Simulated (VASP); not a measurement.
# Ag5Pb2O6 (P-31m) in VASP: single point with LDA

Aim: the single point of Ag5Pb2O6 with LDA.

All numbers are computed with VASP 6.6.1; they aren't measurements. Logs are shortened: lines on timing, memory, paths and dates and some standing lists are left out, and cuts for length are marked.

### 1 The cell of the first run

It takes space group P-31m (No. 162, trigonal). Conventional cell: a = 5.830 Å, b = 5.830 Å, c = 6.369 Å, α = 90.00°, β = 90.00°, γ = 120.00°. Ag (site symmetry 3m) has 3 O at 2.25 Å and 1 Ag at 2.77 Å within 3.0 Å. Ag (site symmetry 2/m) has 2 O at 2.07 Å within 2.7 Å. Within 2.9 Å of Pb (site symmetry 32) lie 6 O at 2.22 Å. Within 2.7 Å of O (site symmetry m) lie 2 Ag at 2.07 to 2.25 Å and 2 Pb at 2.22 Å.

### 2 Single point, LDA

The input, INCAR:

```
SYSTEM = Ag5Pb2O6
PREC = Accurate ; ENCUT = 520
EDIFF = 1E-7 ; ISMEAR = 0
SIGMA = 0.1 ; LREAL = .False.
LASPH = .True. ; NELM = 80
ALGO = Normal ; ISIF = 2
LWAVE = .False. ; LCHARG = .False.
NBANDS = 72
```

The input, KPOINTS:

```
Automatic mesh
0
Gamma
  6 6 6
  0 0 0
```

The input, POSCAR:

```
Ag5Pb2O6
1.0
    5.8302783122      0.0000000000      0.0000000000
   -2.9151391561      5.0491691295      0.0000000000
    0.0000000000      0.0000000000      6.3688152761
Ag Pb O
5 2 6
Direct
    0.0000000000      0.0000000000      0.2177598062
    0.0000000000      0.0000000000      0.7822401938
    0.5000000000      0.0000000000      0.0000000000
    0.0000000000      0.5000000000      0.0000000000
    0.5000000000      0.5000000000      0.0000000000
    0.6666666667      0.3333333333      0.5000000000
    0.3333333333      0.6666666667      0.5000000000
    0.6260963750      0.0000000000      0.6954682966
    0.0000000000      0.6260963750      0.6954682966
    0.3739036250      0.3739036250      0.6954682966
    0.0000000000      0.3739036250      0.3045317034
    0.3739036250      0.0000000000      0.3045317034
    0.6260963750      0.6260963750      0.3045317034
```

Potentials or basis: VASP PAW LDA potentials, release 64 (Ag, Pb_d, O).

Started as:

```console
$ cat potpaw_LDA.64/Ag/POTCAR potpaw_LDA.64/Pb_d/POTCAR potpaw_LDA.64/O/POTCAR > POTCAR
$ mpirun -np 1 vasp_std > vasp.out
```

OUTCAR:

```text
SYSTEM = Ag5Pb2O6
   PREC = Accurate
   ENCUT = 520
   EDIFF = 1E-7
   ISMEAR = 0
   LREAL = .False.
   LASPH = .True.
   NELM = 80
   ISIF = 2

 ion  position               nearest neighbor table
   1  0.000  0.000  0.218-  12 2.25  11 2.25  13 2.25   2 2.77   3 3.23   3 3.23   4 3.23   4 3.23
                             5 3.23   5 3.23   2 3.60   6 3.82   7 3.82   7 3.82   6 3.82   6 3.82
   2  0.000  0.000  0.782-   8 2.25   9 2.25  10 2.25   1 2.77   3 3.23   3 3.23   4 3.23   4 3.23
                             5 3.23   5 3.23   1 3.60   7 3.82   6 3.82   7 3.82   6 3.82   6 3.82
   3  0.500  0.000  0.000-   8 2.07  12 2.07   4 2.92   5 2.92   5 2.92   4 2.92   1 3.23   1 3.23
                             2 3.23   2 3.23   6 3.60   7 3.60   6 3.60   7 3.60
   4  0.000  0.500  0.000-   9 2.07  11 2.07   5 2.92   5 2.92   3 2.92   3 2.92   1 3.23   2 3.23
                             1 3.23   2 3.23   6 3.60   7 3.60   6 3.60   7 3.60
   5  0.500  0.500  0.000-  10 2.07  13 2.07   4 2.92   4 2.92   3 2.92   3 2.92   1 3.23   2 3.23
                             1 3.23   2 3.23   6 3.60   7 3.60   6 3.60   7 3.60
   6  0.667  0.333  0.500-  11 2.22   8 2.22   9 2.22  12 2.22  10 2.22  13 2.22   7 3.37   7 3.37
                             7 3.37   4 3.60   4 3.60   3 3.60   3 3.60   5 3.60   5 3.60   1 3.82
   7  0.333  0.667  0.500-   9 2.22  12 2.22  11 2.22   8 2.22  13 2.22  10 2.22   6 3.37   6 3.37
                             6 3.37   4 3.60   4 3.60   3 3.60   3 3.60   5 3.60   5 3.60   1 3.82
   8  0.626  0.000  0.695-   3 2.07   6 2.22   7 2.22   2 2.25
   9  0.000  0.626  0.695-   4 2.07   7 2.22   6 2.22   2 2.25
  10  0.374  0.374  0.695-   5 2.07   6 2.22   7 2.22   2 2.25
  11  0.000  0.374  0.305-   4 2.07   6 2.22   7 2.22   1 2.25
  12  0.374  0.000  0.305-   3 2.07   7 2.22   6 2.22   1 2.25
  13  0.626  0.626  0.305-   5 2.07   7 2.22   6 2.22   1 2.25

  LATTYP: Found a hexagonal cell.
 ALAT       =     5.8302783122
 C/A-ratio  =     1.0923689977

  Lattice vectors:

 A1 = (   5.8302783122,   0.0000000000,   0.0000000000)
 A2 = (  -2.9151391561,   5.0491691295,   0.0000000000)
 A3 = (   0.0000000000,   0.0000000000,   6.3688152761)

Analysis of symmetry for initial positions (statically):
=====================================================================
 Subroutine PRICEL returns:
 Original cell was already a primitive cell.

 Routine SETGRP: Setting up the symmetry group for a
 hexagonal supercell.

 Subroutine GETGRP returns: Found 12 space group operations
 (whereof 12 operations were pure point group operations)
 out of a pool of 24 trial point group operations.

The static configuration has the point symmetry D_3d.

Analysis of symmetry for dynamics (positions and initial velocities):
=====================================================================
 Subroutine PRICEL returns:
 Original cell was already a primitive cell.

 Routine SETGRP: Setting up the symmetry group for a
 hexagonal supercell.

 Subroutine GETGRP returns: Found 12 space group operations
 (whereof 12 operations were pure point group operations)
 out of a pool of 24 trial point group operations.

The dynamic configuration has the point symmetry D_3d.

 Subroutine INISYM returns: Found 12 space group operations
 (whereof 12 operations are pure point group operations),
 and found     1 'primitive' translations

----------------------------------------------------------------------------------------

                                     Primitive cell

  volume of cell :     187.4856

  direct lattice vectors                    reciprocal lattice vectors
     5.830278312  0.000000000  0.000000000     0.171518399  0.099026194  0.000000000
    -2.915139156  5.049169130  0.000000000     0.000000000  0.198052387  0.000000000
     0.000000000  0.000000000  6.368815276     0.000000000  0.000000000  0.157015074

  length of vectors
     5.830278312  5.830278312  6.368815276     0.198052387  0.198052387  0.157015074

  position of ions in fractional coordinates (direct lattice)
     0.000000000  0.000000000  0.217759806
     0.000000000  0.000000000  0.782240194
     0.500000000  0.000000000  0.000000000
     1.000000000  0.500000000  0.000000000
     0.500000000  0.500000000  0.000000000
     0.666666667  0.333333333  0.500000000
     0.333333333  0.666666667  0.500000000
     0.626096375  0.000000000  0.695468297
     1.000000000  0.626096375  0.695468297
     0.373903625  0.373903625  0.695468297
     1.000000000  0.373903625  0.304531703
     0.373903625  0.000000000  0.304531703
     0.626096375  0.626096375  0.304531703

  ion indices of the primitive-cell ions
   primitive index   ion index
                 1           1
                 2           2
                 3           3
                 4           4
                 5           5
                 6           6
                 7           7
                 8           8
                 9           9
                10          10
                11          11
                12          12
                13          13

----------------------------------------------------------------------------------------

 KPOINTS: Automatic mesh

Automatic generation of k-mesh.
 Grid dimensions read from file:
 generate k-points for:    6    6    6

 Generating k-lattice:

  Cartesian coordinates                     Fractional coordinates (reciprocal lattice)
     0.028586400  0.016504366  0.000000000     0.166666667 -0.000000000  0.000000000
     0.000000000  0.033008731  0.000000000     0.000000000  0.166666667  0.000000000
     0.000000000  0.000000000  0.026169179     0.000000000  0.000000000  0.166666667

  Length of vectors
     0.033008731  0.033008731  0.026169179

  Shift w.r.t. Gamma in fractional coordinates (k-lattice)
     0.000000000  0.000000000  0.000000000

 Subroutine IBZKPT returns following result:
 ===========================================

 Found     34 irreducible k-points:

 Following reciprocal coordinates:
            Coordinates               Weight
  0.000000  0.000000  0.000000      1.000000
  0.166667  0.000000  0.000000      6.000000
  0.333333  0.000000  0.000000      6.000000
  0.500000  0.000000  0.000000      3.000000
  0.166667  0.166667  0.000000      6.000000
  0.333333  0.166667  0.000000     12.000000
[... 16 lines left out ...]
 -0.166667  0.333333  0.333333      6.000000
  0.333333  0.166667  0.333333     12.000000
 [... further k-points ...]
   k-points           NKPTS =     34   k-points in BZ     NKDIM =     34   number of bands    NBANDS=     72
   number of dos      NEDOS =    301   number of ions     NIONS =     13
   total plane-waves  NPLWV = 110592
   dimension x,y,z NGX =    48 NGY =   48 NGZ =   48
   dimension x,y,z NGXF=    96 NGYF=   96 NGZF=   96
   ions per type =               5   2   6
   NGX,Y,Z   is equivalent  to a cutoff of  13.69, 13.69, 12.53 a.u.
   NGXF,Y,Z  is equivalent  to a cutoff of  27.37, 27.37, 25.06 a.u.
 SYSTEM =  Ag5Pb2O6
   PREC   = accura    normal or accurate (medium, high low for compatibility)
   ISTART =      0    job   : 0-new  1-cont  2-samecut
   ICHARG =      2    charge: 1-file 2-atom 10-const
   ISPIN  =      1    spin polarized calculation?
   LNONCOLLINEAR =      F non collinear calculations
   LSORBIT =      F    spin-orbit coupling
   LASPH  =      T    aspherical Exc in radial PAW
   ENCUT  =  520.0 eV  38.22 Ry    6.18 a.u.  10.84 10.84 11.84*2*pi/ulx,y,z
   NELM   =     80;   NELMIN=  2; NELMDL= -5     # of ELM steps
   EDIFF  = 0.1E-06   stopping-criterion for ELM
   LREAL  =      F    real-space projection
   EDIFFG = 0.1E-05   stopping-criterion for IOM
   NSW    =      0    number of steps for IOM
   IBRION =     -1    ionic relax: 0-MD 1-quasi-New 2-CG
   NFREE  =      0    steps in history (QN), initial steepest desc. (CG)
   ISIF   =      2    stress and relaxation
   ISYM   =      2    0-nonsym 1-usesym 2-fastsym
   POTIM  = 0.5000    time-step for ionic-motion
   TEBEG  =    0.0;   TEEND  =   0.0 temperature during run
   PSTRESS=    0.0 pullay stress
   NELECT =     119.0000    total number of electrons
   NUPDOWN=      -1.0000    fix difference up-down
   EMIN   =  10.00;   EMAX   =-10.00  energy-range for DOS
   EFERMI =   0.00;   METHOD = LEGACY
   ISMEAR =     0;   SIGMA  =   0.10  broadening in eV -4-tet -1-fermi 0-gaus
   EFERMI_NEDOS =   21; number of points for ismear=-14 and -15
   IALGO  =     38    algorithm
   IMIX   =      4    mixing-type and parameters
     AMIX     =   0.40;   BMIX     =  1.00
     AMIX_MAG =   1.60;   BMIX_MAG =  1.00
  volume/ion in A,a.u.               =      14.42        97.32
  Fermi-wavevector in a.u.,A,eV,Ry     =   1.406915  2.658684 26.931506  1.979410
  Thomas-Fermi vector in A             =   2.529227
   LORBIT       =      0    0 simple, 1 ext, 2 COOP (PROOUT), +10 PAW based schemes
   GGA     = CA    functional components
   LHFCALC =     F    Hartree Fock is set to
   AEXX    =    0.0000 exact exchange contribution
   IVDW    =     0    specifies the selected vdW correction
   LEPSILON=     F    determine dielectric tensor
   LRPA    =     F    only Hartree local field effects (RPA)
 non-spin polarized calculation
 Gauss-broadening in eV      SIGMA  =   0.10
  energy-cutoff  :      520.00
  volume of cell :      187.49
 maximum number of plane-waves:      5085
 NGX is ok and might be reduce to    48
   NGX = 21   NGY = 21   NGZ = 23

 number of electron     119.0000000 magnetization

 Free energy of the ion-electron system (eV)
  ---------------------------------------------------
  ext. energy  EPLUGINS =         0.00000000
  ---------------------------------------------------
  free energy    TOTEN  =       -67.90170068 eV

  energy without entropy =      -67.89161415  energy(sigma->0) =      -67.89665741

 E-fermi :   6.7153     XC(G=0): -11.8340

 val. band max:        6.6519772504   @ k =   0.3333   0.1667   0.0000
 cond. band min:       6.7533203165   @ k =   0.3333   0.0000   0.3333
 fundamental gap:      0.1013430662
 Fermi energy:         6.7152790599

 k-point     1 :       0.0000    0.0000    0.0000
  band No.  band energies     occupation
      1     -12.8613      2.00000
      2     -12.4779      2.00000
      3     -12.4779      2.00000
      4     -12.2723      2.00000
      5     -12.2723      2.00000
      6     -11.7589      2.00000
[... 63 lines left out ...]
     70      12.1978      0.00000
     71      13.4573      0.00000

 k-point     2 :       0.1667    0.0000    0.0000
  band No.  band energies     occupation
      1     -12.8296      2.00000
      2     -12.5302      2.00000
      3     -12.5164      2.00000
      4     -12.2242      2.00000
      5     -12.2237      2.00000
      6     -11.7647      2.00000
[... 63 lines left out ...]
     70      12.9843      0.00000
     71      13.2703      0.00000

 k-point     3 :       0.3333    0.0000    0.0000
  band No.  band energies     occupation
      1     -12.7626      2.00000
      2     -12.6009      2.00000
      3     -12.5765      2.00000
      4     -12.1634      2.00000
      5     -12.1209      2.00000
      6     -11.8021      2.00000
[... 1543 lines left out ...]
     70      12.6896      0.00000
     71      13.4672      0.00000

 k-point    24 :       0.3333    0.1667    0.3333
  band No.  band energies     occupation
      1     -12.7298      2.00000
      2     -12.6237      2.00000
      3     -12.5809      2.00000
      4     -12.1177      2.00000
      5     -12.0503      2.00000
      6     -11.8632      2.00000
[... 63 lines left out ...]
     70      13.0671      0.00000
     71      13.6042      0.00000

 [... further k-points ...]

 [bands above 71 left out]

------------------------ aborting loop because EDIFF is reached ----------------------------------------

  FORCE on cell =-STRESS in cart. coord.  units (eV):
  Direction    XX          YY          ZZ          XY          YZ          ZX
  --------------------------------------------------------------------------------------
  -------------------------------------------------------------------------------------
  Total        0.2029710      0.2029710      0.3891452      0.0000000      0.0000000     -0.0000000
  in kB        1.7345099      1.7345099      3.3254806      0.0000000      0.0000000     -0.0000000
  external PRESSURE =       2.2648335 kB  Pullay stress =       0.0000000 kB

 VOLUME and BASIS-vectors are now :
 -----------------------------------------------------------------------------
  energy-cutoff  :      520.00
  volume of cell :      187.49
      direct lattice vectors                 reciprocal lattice vectors
     5.830278312  0.000000000  0.000000000     0.171518399  0.099026194  0.000000000
    -2.915139156  5.049169130  0.000000000     0.000000000  0.198052387  0.000000000
     0.000000000  0.000000000  6.368815276     0.000000000  0.000000000  0.157015074

 POSITION                                       TOTAL-FORCE (eV/Angst)
 -----------------------------------------------------------------------------------
      0.00000      0.00000      1.38687         0.000000      0.000000      0.005793
      0.00000      0.00000      4.98194         0.000000      0.000000     -0.005793
      2.91514      0.00000      0.00000         0.000000      0.000000      0.000000
     -1.45757      2.52458      0.00000         0.000000      0.000000      0.000000
      1.45757      2.52458      0.00000         0.000000      0.000000      0.000000
      2.91514      1.68306      3.18441         0.000000      0.000000      0.000000
     -0.00000      3.36611      3.18441         0.000000      0.000000      0.000000
      3.65032      0.00000      4.42931         0.013487      0.000000      0.002848
     -1.82516      3.16127      4.42931        -0.006744      0.011681      0.002848
      1.08998      1.88790      4.42931        -0.006744     -0.011681      0.002848
     -1.08998      1.88790      1.93951         0.006744     -0.011681     -0.002848
      2.17996      0.00000      1.93951        -0.013487      0.000000     -0.002848
      1.82516      3.16127      1.93951         0.006744      0.011681     -0.002848
 -----------------------------------------------------------------------------------
    total drift:                                0.000000      0.000000      0.000000

  FREE ENERGIE OF THE ION-ELECTRON SYSTEM (eV)
  ---------------------------------------------------
  free  energy   TOTEN  =       -67.9017006819 eV

  energy  without entropy=      -67.8916141478  energy(sigma->0) =      -67.89665741
```

Wall time 9.4 min (1 thread of AMD EPYC 7R13 (Zen 3), shared host); peak memory 0.45 GiB.

Results:

* Free energy: -67.9017 eV
* Pressure: 0.2 GPa
* Largest force: 0.014 eV/Å
* Band gap on the k mesh: zero (an odd number of electrons rules out a gap without spin polarisation)

Forces in eV/Å, atoms in the order of the input:
```
Ag   0.000  0.000  0.006
Ag   0.000  0.000 -0.006
Ag   0.000  0.000  0.000
Ag   0.000  0.000  0.000
Ag   0.000  0.000  0.000
Pb   0.000  0.000  0.000
Pb   0.000  0.000  0.000
O    0.013  0.000  0.003
O   -0.007  0.012  0.003
O   -0.007 -0.012  0.003
O    0.007 -0.012 -0.003
O   -0.013  0.000 -0.003
O    0.007  0.012 -0.003
```

Stress tensor (GPa, compression positive):
```
0.17 0.00 0.00
0.00 0.17 0.00
0.00 0.00 0.33
```

Caveat: spin-orbit coupling is left out, which moves the levels of the heavy elements; an odd number of electrons without spin polarisation forces a metal; a magnetic or distorted state may lie lower.

The gap in the log of VASP goes by the Fermi energy; the results here count the filled bands.